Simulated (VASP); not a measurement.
# CdPt (P4/mmm) in VASP: a series of runs, part 3 of 3

VASP 6.6.1.

### 4 Single point, r2SCAN

This run uses another cell than the first one, of 17.83 Å³/atom, 1.040 times its volume.

Input file POSCAR:

```
CdPt
1.0
    3.0247428211      0.0000000000      0.0000000000
    0.0000000000      3.0247428211      0.0000000000
    0.0000000000      0.0000000000      3.8966647645
Cd Pt
1 1
Direct
    0.0000000000      0.0000000000      0.0000000000
    0.5000000000      0.5000000000      0.5000000000
```

Input file INCAR.step1:

```
SYSTEM = CdPt
  PREC = Accurate
  ENCUT = 520
  ISMEAR = -1
  SIGMA = 0.1
  LREAL = .FALSE.
  LASPH = .TRUE.
  NELM = 60
  NBANDS = 18
  GGA = PE
  ALGO = Normal
  EDIFF = 1E-4
  LWAVE = .TRUE.
  LCHARG = .FALSE.
```

Input file INCAR.step2:

```
SYSTEM = CdPt
  PREC = Accurate
  ENCUT = 520
  EDIFF = 1E-6
  ISMEAR = -1
  SIGMA = 0.1
  LREAL = .FALSE.
  LASPH = .TRUE.
  NELM = 60
  ALGO = Normal
  ISIF = 2
  LWAVE = .FALSE.
  LCHARG = .FALSE.
  METAGGA = R2SCAN
  LMIXTAU = .TRUE.
  NBANDS = 18
  ISTART = 1
```

Input file KPOINTS:

```
regular mesh
0
G
  8 8 6
  0 0 0
```

Potentials or basis: VASP PAW PBE potentials, release 64 (Cd, Pt).

On the command line:

```console
$ cat potpaw_PBE.64/Cd/POTCAR potpaw_PBE.64/Pt/POTCAR > POTCAR
$ cp INCAR.step1 INCAR
$ mpirun -np 1 vasp_std > vasp.out
$ cp INCAR.step2 INCAR
$ mpirun -np 1 vasp_std > vasp.out
```

OUTCAR:

```text
SYSTEM = CdPt
   PREC = Accurate
   ENCUT = 520
   EDIFF = 1E-6
   ISMEAR = -1
   LREAL = .FALSE.
   LASPH = .TRUE.
   NELM = 60
   ISIF = 2
   METAGGA = R2SCAN
   ISTART = 1

 ion  position               nearest neighbor table
   1  0.000  0.000  0.000-   2 2.89   2 2.89   2 2.89   2 2.89   2 2.89   2 2.89   2 2.89   2 2.89

   2  0.500  0.500  0.500-   1 2.89   1 2.89   1 2.89   1 2.89   1 2.89   1 2.89   1 2.89   1 2.89

  LATTYP: Found a simple tetragonal cell.
 ALAT       =     3.0247428211
 C/A-ratio  =     1.2882631665

  Lattice vectors:

 A1 = (   3.0247428211,   0.0000000000,   0.0000000000)
 A2 = (   0.0000000000,   3.0247428211,   0.0000000000)
 A3 = (   0.0000000000,   0.0000000000,   3.8966647645)

Analysis of symmetry for initial positions (statically):
=====================================================================
 Subroutine PRICEL returns:
 Original cell was already a primitive cell.

 Routine SETGRP: Setting up the symmetry group for a
 simple tetragonal supercell.

 Subroutine GETGRP returns: Found 16 space group operations
 (whereof 16 operations were pure point group operations)
 out of a pool of 16 trial point group operations.

The static configuration has the point symmetry D_4h.

Analysis of symmetry for dynamics (positions and initial velocities):
=====================================================================
 Subroutine PRICEL returns:
 Original cell was already a primitive cell.

 Routine SETGRP: Setting up the symmetry group for a
 simple tetragonal supercell.

 Subroutine GETGRP returns: Found 16 space group operations
 (whereof 16 operations were pure point group operations)
 out of a pool of 16 trial point group operations.

The dynamic configuration has the point symmetry D_4h.

 Subroutine INISYM returns: Found 16 space group operations
[... 104 lines left out ...]
   ISYM   =      2    0-nonsym 1-usesym 2-fastsym
   POTIM  = 0.5000    time-step for ionic-motion
   TEBEG  =    0.0;   TEEND  =   0.0 temperature during run
   PSTRESS=    0.0 pullay stress
   NELECT =      22.0000    total number of electrons
   NUPDOWN=      -1.0000    fix difference up-down
   EMIN   =  10.00;   EMAX   =-10.00  energy-range for DOS
   EFERMI =   0.00;   METHOD = LEGACY
   ISMEAR =    -1;   SIGMA  =   0.10  broadening in eV -4-tet -1-fermi 0-gaus
   EFERMI_NEDOS =   21; number of points for ismear=-14 and -15
   IALGO  =     38    algorithm
   IMIX   =      4    mixing-type and parameters
     AMIX     =   0.40;   BMIX     =  1.00
     AMIX_MAG =   1.60;   BMIX_MAG =  1.00
  volume/ion in A,a.u.               =      17.83       120.29
  Fermi-wavevector in a.u.,A,eV,Ry     =   1.393774  2.633851 26.430765  1.942606
  Thomas-Fermi vector in A             =   2.517388
   LORBIT       =      0    0 simple, 1 ext, 2 COOP (PROOUT), +10 PAW based schemes
   METAGGA = R2SCAN    functional components
   LHFCALC =     F    Hartree Fock is set to
   AEXX    =    0.0000 exact exchange contribution
   IVDW    =     0    specifies the selected vdW correction
   LEPSILON=     F    determine dielectric tensor
   LRPA    =     F    only Hartree local field effects (RPA)
 non-spin polarized calculation
  energy-cutoff  :      520.00
  volume of cell :       35.65
 maximum number of plane-waves:       975
 NGX is ok and might be reduce to    24
   NGX = 11   NGY = 11   NGZ = 15

 number of electron      21.9999999 magnetization

 Free energy of the ion-electron system (eV)
  ---------------------------------------------------
  ext. energy  EPLUGINS =         0.00000000
  ---------------------------------------------------
  free energy    TOTEN  =       -72.34984343 eV

  energy without entropy =      -72.33156057  energy(sigma->0) =      -72.34070200

 E-fermi :   5.9088     XC(G=0): -13.1573

 val. band max:        5.9068868643   @ k =   0.5000   0.5000   0.1667
 cond. band min:       5.9101452009   @ k =   0.5000   0.5000   0.3333
 fundamental gap:      0.0032583367
 Fermi energy:         5.9088301030

 k-point     1 :       0.0000    0.0000    0.0000
  band No.  band energies     occupation
      1      -3.7566      2.00000
      2      -3.5447      2.00000
      3      -3.3649      2.00000
      4      -2.7027      2.00000
      5      -2.7027      2.00000
      6      -2.4508      2.00000
[... 481 lines left out ...]
      5      -2.6172      2.00000
      6       1.1450      2.00000
[... 10 lines left out ...]
     17      19.3279      0.00000
     18      20.4370      0.00000

 [... further k-points ...]
[... 5 lines left out ...]
  --------------------------------------------------------------------------------------
  -------------------------------------------------------------------------------------
  Total       -1.2453633     -1.2453633     -1.1499420      0.0000000     -0.0000000      0.0000000
  in kB      -55.9676021    -55.9676021    -51.6792951      0.0000000     -0.0000000      0.0000000
  external PRESSURE =     -54.5381664 kB  Pullay stress =       0.0000000 kB

 VOLUME and BASIS-vectors are now :
 -----------------------------------------------------------------------------
  energy-cutoff  :      520.00
  volume of cell :       35.65
      direct lattice vectors                 reciprocal lattice vectors
     3.024742821  0.000000000  0.000000000     0.330606620  0.000000000  0.000000000
     0.000000000  3.024742821  0.000000000     0.000000000  0.330606620  0.000000000
     0.000000000  0.000000000  3.896664765     0.000000000  0.000000000  0.256629723

 POSITION                                       TOTAL-FORCE (eV/Angst)
 -----------------------------------------------------------------------------------
      0.00000      0.00000      0.00000         0.000000      0.000000      0.000000
      1.51237      1.51237      1.94833         0.000000      0.000000      0.000000
 -----------------------------------------------------------------------------------
    total drift:                                0.000000      0.000000     -0.000000

  FREE ENERGIE OF THE ION-ELECTRON SYSTEM (eV)
  ---------------------------------------------------
  free  energy   TOTEN  =       -72.3498434345 eV

  energy  without entropy=      -72.3315605700  energy(sigma->0) =      -72.34070200
```

OSZICAR.step1:

```text
N       E                     dE             d eps       ncg     rms          rms(c)
DAV:   1     0.145756584362E+03    0.14576E+03   -0.12198E+04  2224   0.122E+03
DAV:   2    -0.437526900852E+01   -0.15013E+03   -0.14317E+03  2234   0.300E+02
DAV:   3    -0.772138292892E+01   -0.33461E+01   -0.33294E+01  2484   0.501E+01
DAV:   4    -0.773348149313E+01   -0.12099E-01   -0.12097E-01  2342   0.273E+00
DAV:   5    -0.773358881173E+01   -0.10732E-03   -0.10732E-03  2368   0.287E-01    0.872E+00
DAV:   6    -0.750286589780E+01    0.23072E+00   -0.41918E-01  2402   0.762E+00    0.566E+00
DAV:   7    -0.746516006532E+01    0.37706E-01   -0.74569E-02  2328   0.319E+00    0.243E+00
DAV:   8    -0.746306270758E+01    0.20974E-02   -0.25064E-02  2330   0.184E+00    0.412E-01
DAV:   9    -0.746243945006E+01    0.62326E-03   -0.20143E-03  2252   0.317E-01    0.135E-01
DAV:  10    -0.746246564567E+01   -0.26196E-04   -0.11847E-04  1786   0.805E-02
   1 F= -.74624656E+01 E0= -.74531364E+01  d E =-.186585E-01
```

It took 39 s on 1 thread of Intel Xeon 6975P-C (Granite Rapids), shared host; peak memory 0.18 GiB.

Results:

```
Free energy            : -72.3498 eV
Pressure               : -5.5 GPa
Band gap on the k mesh : zero (band 11 reaches 9.95 eV, above the bottom of band 12 at 4.36 eV)
```

Stress tensor (GPa, compression positive):
```
-5.60  0.00  0.00
 0.00 -5.60  0.00
 0.00  0.00 -5.17
```

Caveat: the PAW data sets were made with another functional, which shifts forces and pressure a little; spin-orbit coupling is left out, which moves the levels of the heavy elements.

### 5 Single point, r2SCAN

This run uses another cell than the first one, of 18.17 Å³/atom, 1.060 times its volume.

Input file POSCAR:

```
CdPt
1.0
    3.0440092184      0.0000000000      0.0000000000
    0.0000000000      3.0440092184      0.0000000000
    0.0000000000      0.0000000000      3.9214849545
Cd Pt
1 1
Direct
    0.0000000000      0.0000000000      0.0000000000
    0.5000000000      0.5000000000      0.5000000000
```

Input file INCAR.step1:

```
SYSTEM = CdPt
ALGO = Normal
EDIFF = 1E-4
ENCUT = 520
GGA = PE
ISMEAR = -1
LASPH = .True.
LCHARG = .False.
LREAL = .False.
LWAVE = .True.
NBANDS = 18
NELM = 100
PREC = Accurate
SIGMA = 0.1
```

Input file INCAR.step2:

```
SYSTEM = CdPt
ALGO = Normal
EDIFF = 1E-6
ENCUT = 520
ISIF = 2
ISMEAR = -1
ISTART = 1
LASPH = .True.
LCHARG = .False.
LMIXTAU = .True.
LREAL = .False.
LWAVE = .False.
METAGGA = R2SCAN
NBANDS = 18
NELM = 100
PREC = Accurate
SIGMA = 0.1
```

Input file KPOINTS:

```
k-points
0
Gamma
  8 8 6
  0 0 0
```

On the command line:

```console
$ cat potpaw_PBE.64/Cd/POTCAR potpaw_PBE.64/Pt/POTCAR > POTCAR
$ cp INCAR.step1 INCAR
$ mpirun -np 1 vasp_std > vasp.out
$ cp INCAR.step2 INCAR
$ mpirun -np 1 vasp_std > vasp.out
```

It took 38 s on 1 thread of Intel Xeon 6975P-C (Granite Rapids), shared host; peak memory 0.18 GiB.

Results (log left out):

```
Free energy            : -72.3215 eV
Pressure               : -7.7 GPa
Band gap on the k mesh : zero (band 11 reaches 9.63 eV, above the bottom of band 12 at 4.19 eV)
```

Stress tensor (GPa, compression positive):
```
-7.84  0.00  0.00
 0.00 -7.84  0.00
 0.00  0.00 -7.54
```

Levels at points of the mesh, in eV from the Fermi level:
```
           k point  band 9  band 10  band 11  band 12  band 13  band 14
(0.00, 0.00, 0.00)   -1.45    -1.45    -0.99     1.99     7.16     8.82
(0.50, 0.00, 0.00)   -3.18    -2.24    -1.60     0.81     8.84     8.97
(0.50, 0.50, 0.00)   -2.10    -0.02     0.30     0.30     4.42     5.67
(0.00, 0.00, 0.50)   -2.20    -2.06    -2.06    -1.05    13.63    13.63
(0.50, 0.00, 0.50)   -1.45    -1.39    -1.32    -0.69     2.36     3.68
(0.50, 0.50, 0.50)   -1.59    -0.01     3.95     5.11     5.11     5.16
```

Caveat: the PAW data sets were made with another functional, which shifts forces and pressure a little; spin-orbit coupling is left out, which moves the levels of the heavy elements.

### 6 The runs side by side

| cell | gap on the mesh (eV) | pressure (GPa) |
| --- | --- | --- |
| a = 2.985, b = 2.985, c = 3.846 Å, 2 atoms | none | 0.1 |
| a = 3.005, b = 3.005, c = 3.872 Å, 2 atoms | none | -2.8 |
| a = 3.025, b = 3.025, c = 3.897 Å, 2 atoms | none | -5.5 |
| a = 3.044, b = 3.044, c = 3.921 Å, 2 atoms | none | -7.7 |

Alike in all rows: task single point; level r2SCAN; potentials or basis VASP PAW PBE potentials, release 64 (Cd, Pt); no spin polarisation; k mesh 8 × 8 × 6; cutoff (eV) 520; smearing fermi-dirac 0.1 eV.

Caveats: the PAW data sets were made with another functional, which shifts forces and pressure a little; spin-orbit coupling is left out, which moves the levels of the heavy elements.

Absolute energies hang on the potentials; compare differences alone.
